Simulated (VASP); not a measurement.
# The (0 0 1) face of HfSiSe: relaxation and electronic structure, part 2 of 2

Wanted: how the (0 0 1) face of HfSiSe relaxes, and what it costs to take an electron out. The start is a cell from a database of measured crystal structures.

VASP 6.6.1; PBE; plane waves and PAW (Hf, Se, Si).

So far. Step 3 (Going on with the relaxation): The run ended after 9 ionic steps, 0.005 eV below its first step, once the forces on the free atoms met EDIFFG = -0.03. Step 4 (Vacuum level and density of states): The vacuum level lies 3.77 eV above the Fermi level at the upper face; the two faces differ by 0.46 eV, the step that the slab's dipole of -0.034 e·Å makes.

## 5. Tunnelling image, filled states within 1 eV

A partial density over this window, at constant height above the top atom, is the Tersoff-Hamann picture of a tunnelling image.

INCAR

```
SYSTEM = Hf2SiSe2
PREC = Normal
ENCUT = 300
EDIFF = 1E-05
NELM = 120
ISMEAR = 0
SIGMA = 0.05
LREAL = .FALSE.
ALGO = Fast
GGA = PE
NBANDS = 48
LWAVE = .FALSE.
LCHARG = .FALSE.
ISTART = 1
LPARD = .TRUE.
NBMOD = -3
EINT = -1 0
LSEPB = .FALSE.
LSEPK = .FALSE.
```

POSCAR

```
Hf2SiSe2
1.0
    3.6300000000      0.0000000000      0.0000000000
    0.0000000000      3.6300000000      0.0000000000
    0.0000000000      0.0000000000     27.3302400000
Hf Se Si
4 4 2
Direct
    0.0000000000      0.5000000000      0.2744213000
    0.5000000000      0.0000000000      0.4211540000
    0.0000000000      0.5000000000      0.5727044059
    0.5000000000      0.0000000000      0.7104413026
    0.5000000000      0.0000000000      0.3127788100
    0.0000000000      0.5000000000      0.3827964900
    0.5000000000      0.0000000000      0.6150547035
    0.0000000000      0.5000000000      0.7429464183
    0.0000000000      0.0000000000      0.4979090690
    0.5000000000      0.5000000000      0.4979090690
```

KPOINTS

```
Automatic mesh
0
Gamma
4 4 1
0 0 0
```

Potentials, in the order of the species: Hf, Se and Si (PBE family, release 64).

The WAVECAR or CHGCAR of an earlier step is read.

Run with:

```sh
> mpirun -np 2 vasp_std
```

Run time: 1.8 s. Hardware: 2 MPI ranks of Intel Xeon 6975P-C (Granite Rapids), shared host.

Local density of states in the window along a and b. Constant height, 2.5 Å above the top atom.

Ten even steps from '0' (1.98 × 1e-4 e/Å³) to '9' (4.67 × 1e-4 e/Å³), each cell a mean:
```
00000000000000000000000000000000
00000000000000000000000000000000
11111100000000000000000000011111
22221111100000000000000011111222
33332222111000000000001112222333
44443332211100000000011122333444
66555443221100000000011223445556
77766544322110000000112234456677
88877654332110000000112334567788
99987655432110000000112345567899
99987765432110000000112345677899
99987665432110000000112345667899
98887654332110000000112334567888
77776554322110000000112234556777
66655443321100000000011233445566
55444332211100000000011122334445
33333222111000000000001112223333
22222211110000000000000111122222
11111110000000000000000000111111
00000000000000000000000000000000
00000000000000000000000000000000
00000000000000000000000000000000
```
Columns: along a (fractional) from 0 to 0.969; rows upwards: along b (fractional) from 0 to 0.969.

Partial charge density in the ca plane at fractional y = 0.000, with atoms of Hf and Se and Si within 0.2 Å of it. It is the smooth field of the valence electrons, not physical close to the nuclei.

Values in units of 1e-2 Å⁻³, 5 rows by 16 columns, each cell a mean:
```
0.4 2.2 4.2 1.6 0.7 0.4 0.7 1.1 1.8 0.9 0.8 1.3 0.5 1.9 6.0 3.5
0.3 1.3 1.7 1.3 1.9 2.6 2.9 2.9 2.3 1.0 0.3 0.8 0.7 2.0 9.7 9.7
0.3 1.0 1.1 1.5 1.4 4.4 3.3 4.2 2.3 0.4 0.1 0.4 0.3 1.4 6.5 7.4
0.3 1.5 2.2 1.2 1.6 1.8 2.2 2.3 2.3 1.2 0.4 0.9 0.7 2.1 9.7 8.7
0.4 2.3 4.8 1.9 0.6 0.3 0.5 0.9 1.5 0.5 0.8 1.3 0.4 1.8 5.1 2.7
```
Columns run along c (16.0 Å, from fractional 0.17 to 0.75 of the cell), rows up along a (3.6 Å). Atoms in or near the plane, at fractional coordinates: Hf at (0.42, 0.50), Hf at (0.71, 0.50), Se at (0.31, 0.50), Se at (0.62, 0.50), Si at (0.50, 0.00).

Shared out to the nearest atoms, the partial charge density (by size) has 70 % on Hf; its largest share on one atom is 32 % (Hf1), and it takes 6 of the 10 atoms to pass 80 %.

Between its 5th and 95th percentile the partial density varies by a factor of 2.0, which sets the contrast of the image.

## 6. The slab in a field, field -0.1

A field across the slab, with the atoms held, gives the electronic response: the dipole changes linearly with the field, and the energy has a linear term from the slab's own dipole and a quadratic one from its polarisability.

INCAR

```
SYSTEM = Hf2SiSe2
PREC = Normal
ENCUT = 300
EDIFF = 1E-06
NELM = 120
ISMEAR = 0
SIGMA = 0.05
LREAL = .FALSE.
ALGO = Fast
GGA = PE
NBANDS = 34
LORBIT = 11
LWAVE = .FALSE.
LCHARG = .FALSE.
KPAR = 2
IDIPOL = 3
LDIPOL = .TRUE.
DIPOL = 0.5 0.5 0.503
EFIELD = -0.1
LVHAR = .TRUE.
```

POSCAR is that of step 5.

KPOINTS is that of step 5.

Run with:

```sh
> mpirun -np 2 vasp_std
```

Run time: 24 s. Hardware: 2 MPI ranks; peak memory 0.35 GiB; 32 s of CPU time.

This step gave:

```
electronic cycles       : 34
free energy (TOTEN)     : -71.6772 eV
energy at zero smearing : -71.6657 eV
Fermi energy            : 1.944 eV
dipole moment           : 0, 0, -0.1543 e·Å
```

The planar average of the electrostatic potential oscillates, so the rows of the table below give means over windows of 3.07 Å about each position, cut where the curve ends. Its maxima inside the range that stand out by 2 % of the span (Å: eV): 9.5: -0.482, 12.5: -1.50, 14.7: -1.81, 18.0: 1.27. Its minima: 8.2: -11.5, 10.8: -11.4, 13.6: -20.8, 16.4: -10.9, 19.9: -12.9.

Zero at the Fermi level. Table of planar average of the electrostatic potential by height; means over each step:

height (Å), planar average of the electrostatic potential (eV) and a bar from the least value:
```
     1.53        3.9 #############################
     4.60        3.7 #############################
     7.67       -6.2 ####
    10.74       -6.4 ####
    13.81       -8.0 
    16.88       -5.5 ######
    19.95       -6.4 ####
    23.02        3.7 #############################
    26.09        4.2 ##############################
```

Force by atom:

```
atom  x (eV/Å)  y (eV/Å)  z (eV/Å)   size
 Hf1     0.000     0.000     0.603  0.603
 Hf2     0.000     0.000     0.196  0.196
 Hf3     0.000     0.000    -0.001  0.001
 Hf4     0.000     0.000     0.041  0.041
 Se5     0.000     0.000    -0.774  0.774
 Se6     0.000     0.000    -0.091  0.091
 Se7     0.000     0.000     0.030  0.030
 Se8     0.000     0.000    -0.006  0.006
 Si9     0.000     0.000     0.001  0.001
Si10     0.000     0.000     0.001  0.001
```

Energy at zero smearing: -71.66570 eV.

## 7. The slab in a field, field 0.1

Changes to INCAR since step 6:

```diff
@@ -18,3 +18,3 @@
 DIPOL = 0.5 0.5 0.503
-EFIELD = -0.1
+EFIELD = 0.1
 LVHAR = .TRUE.
```

POSCAR is that of step 6.

KPOINTS is that of step 6.

Run with:

```sh
> mpirun -np 2 vasp_std
```

Wall time 20 s (2 MPI ranks); peak memory 0.35 GiB; 27 s of CPU time.

Numbers from this step:

```
electronic cycles       : 28
free energy (TOTEN)     : -71.6704 eV
energy at zero smearing : -71.6582 eV
Fermi energy            : 1.960 eV
dipole moment           : 0, 0, 0.08713 e·Å
```

The planar average of the electrostatic potential oscillates, so the rows of the table below give means over windows of 3.07 Å about each position, cut where the curve ends. Its maxima inside the range that stand out by 2 % of the span (Å: eV): 0.5: 4.71, 9.5: -0.484, 12.5: -1.49, 14.7: -1.81, 18.0: 1.27. Its minima: 8.2: -11.5, 10.8: -11.4, 13.6: -20.8, 16.4: -10.9, 19.9: -12.9.

Zero at the Fermi level. Planar average of the electrostatic potential against height; means over each step:

```
height (Å)  planar average of the electrostatic potential (eV)
      1.53                                                4.56
      4.60                                                3.90
      7.67                                               -6.21
     10.74                                               -6.35
     13.81                                               -7.96
     16.88                                               -5.48
     19.95                                               -6.43
     23.02                                                3.47
     26.09                                                3.38
```

Force by atom:

```
atom  x (eV/Å)  y (eV/Å)  z (eV/Å)   size
 Hf1     0.000     0.000     0.621  0.621
 Hf2     0.000     0.000     0.210  0.210
 Hf3     0.000     0.000     0.004  0.004
 Hf4     0.000     0.000    -0.002  0.002
 Se5     0.000     0.000    -0.803  0.803
 Se6     0.000     0.000    -0.089  0.089
 Se7     0.000     0.000     0.027  0.027
 Se8     0.000     0.000     0.037  0.037
 Si9     0.000     0.000    -0.003  0.003
Si10     0.000     0.000    -0.003  0.003
```

Energy at zero smearing: -71.65820 eV.

## 8. The slab in a field, field 0.2

Changes to INCAR since step 7:

```diff
@@ -18,3 +18,3 @@
 DIPOL = 0.5 0.5 0.503
-EFIELD = 0.1
+EFIELD = 0.2
 LVHAR = .TRUE.
```

POSCAR is that of step 7.

KPOINTS is that of step 7.

Run with:

```sh
> mpirun -np 2 vasp_std
```

The job ended after 24 s (2 MPI ranks; peak memory 0.35 GiB).

Energy at zero smearing: -71.67263 eV.

## 9. Side by side

Times are for 2 MPI ranks of Intel Xeon 6975P-C (Granite Rapids), shared host. Results by setting:

```
no.  field  electronic cycles  time  memory (GiB)
  1   -0.1                 34  24 s          0.35
  2    0.1                 28  20 s          0.35
  3    0.2                 37  24 s          0.35
```

The planar average of the electrostatic potential (-0.1) oscillates, so the rows of the table below give means over windows of 3.07 Å about each position, cut where the curve ends. Its maxima inside the range that stand out by 2 % of the span (Å: eV): 9.5: -0.482, 12.5: -1.50, 14.7: -1.81, 18.0: 1.27. Its minima: 8.2: -11.5, 10.8: -11.4, 13.6: -20.8, 16.4: -10.9, 19.9: -12.9.

The runs together. Table of planar average of the electrostatic potential by height; means over each step:

```
height (Å)  -0.1 (eV)  0.1 (eV)  0.2 (eV)
      1.53       3.89      4.56      4.89
      4.60       3.75      3.90      3.98
      7.67      -6.20     -6.21     -6.21
     10.74      -6.35     -6.35     -6.35
     13.81      -7.97     -7.96     -7.97
     16.88      -5.49     -5.48     -5.49
     19.95      -6.44     -6.43     -6.43
     23.02       3.74      3.47      3.33
     26.09       4.18      3.38      2.97
```

## 10. Derived quantities

This step: slab, PBE; plane waves and PAW (VASP 6.6.1).

Derived from the runs above.

Numbers from this step:

```
polarisability per area of the slab or monolayer : 1.316 Å
```

VASP counts both for electrons: a positive EFIELD is a field along -c, and a positive dipole, in electrons times A, points along -c. Field, by row:

```
EFIELD (eV/Å)  dipole along z (e Å)  energy change (eV)
         -0.1               -0.1543           -0.009749
            0              -0.03372                   0
          0.1               0.08713           -0.002254
          0.2                 0.207            -0.01668
```

The polarisability is the slope of the dipole against the field, as a volume for each unit of area.

## 11. Slab, other settings: LMAXMIX = 4 and ALGO = "VeryFast"

This step: PBE; plane waves and PAW (Hf, Se, Si) (VASP 6.6.1).

The run is repeated with some settings moved, to see what they change.

INCAR

```
SYSTEM = Hf2SiSe2
PREC = Normal
ENCUT = 300
EDIFF = 1E-05
NELM = 120
ISMEAR = 0
SIGMA = 0.05
LREAL = .FALSE.
ALGO = VeryFast
GGA = PE
NBANDS = 34
LORBIT = 11
LWAVE = .FALSE.
LCHARG = .FALSE.
KPAR = 2
IDIPOL = 3
LDIPOL = .TRUE.
DIPOL = 0.5 0.5 0.503
LVHAR = .TRUE.
LVACPOTAV = .TRUE.
LMAXMIX = 4
```

POSCAR

```
Hf2SiSe2
1.0
    3.6300000000      0.0000000000      0.0000000000
    0.0000000000      3.6300000000      0.0000000000
    0.0000000000      0.0000000000     27.3302400000
Hf Se Si
4 4 2
Selective dynamics
Direct
    0.0000000000      0.5000000000      0.2744213000  F F F
    0.5000000000      0.0000000000      0.4211540000  F F F
    0.0000000000      0.5000000000      0.5727044059  T T T
    0.5000000000      0.0000000000      0.7104413026  T T T
    0.5000000000      0.0000000000      0.3127788100  F F F
    0.0000000000      0.5000000000      0.3827964900  F F F
    0.5000000000      0.0000000000      0.6150547035  T T T
    0.0000000000      0.5000000000      0.7429464183  T T T
    0.0000000000      0.0000000000      0.4979090690  T T T
    0.5000000000      0.5000000000      0.4979090690  T T T
```

KPOINTS is that of step 8.

Run with:

```sh
> mpirun -np 2 vasp_std
```

Wall time 17 s (2 MPI ranks); peak memory 0.34 GiB.

LMAXMIX and ALGO act on the way to self-consistency or on speed; a fully converged result doesn't depend on them, though slow mixing can meet EDIFF with the stress still off.

Numbers from this step:

```
electronic cycles       : 31
free energy (TOTEN)     : -71.6675 eV
energy at zero smearing : -71.6558 eV
Fermi energy            : 1.939 eV
dipole moment           : 0, 0, -0.02972 e·Å
```

Force by atom:

```
atom  x (eV/Å)  y (eV/Å)  z (eV/Å)   size
 Hf1     0.000     0.000     0.613  0.613
 Hf2     0.000     0.000     0.200  0.200
 Hf3     0.000     0.000     0.005  0.005
 Hf4     0.000     0.000     0.027  0.027
 Se5     0.000     0.000    -0.793  0.793
 Se6     0.000     0.000    -0.089  0.089
 Se7     0.000     0.000     0.027  0.027
 Se8     0.000     0.000     0.010  0.010
 Si9     0.000     0.000     0.000  0.000
Si10     0.000     0.000     0.000  0.000
```

Settings moved on purpose: LMAXMIX = 4 and ALGO = VeryFast.

Against the run that it repeats, EDIFF and NBANDS also differ.

The two runs compared:

```
                    quantity  this run  the run it repeats  difference
energy at zero smearing (eV)   -71.656             -71.656      1.4e-4
    free energy (TOTEN) (eV)   -71.667             -71.668      3.1e-4
           Fermi energy (eV)    1.9387              1.9537     -0.0150
           electronic cycles        31                  33          -2
```

The energy stays within 0.1 meV an atom.

## 12. What came out

```json
{
 "work function of the slab": "3.77 eV",
 "polarisability per area of the slab or monolayer": "1.32 Å"
}
```

The slab did not keep its cut structure: Se moved by 1.52 Å. What follows belongs to the collapsed or reconstructed slab, not to this face of the crystal. The work function is 3.77 eV at the upper face and 4.23 eV at the lower, which was held as cut. The slab's composition differs from the bulk's (HfSiSe). The atom that ends on top (Se) moved outwards by 1.52 Å. Spin-orbit coupling is left out, which matters for the heavy elements here. The cell in the plane was kept as given and was not relaxed here.

[Lines on the potential files, build, host, timing and source positions are cut from VASP's logs without a mark.]

[Logs are printed without paths, hosts, clocks, repeated set-up lines and the standing remarks that a program may print on its own settings, such as how far it seeks lower states.]

[Hosts, paths, dates, database ids (printed as entryN), source tags and the programs' standing remarks are cut or masked in the printed files.]

[In band tables of VASP the shares of atoms and orbitals are scaled to a sum of 1 inside the atoms' spheres.]

[Runs that stopped without an error message from VASP are left out.]
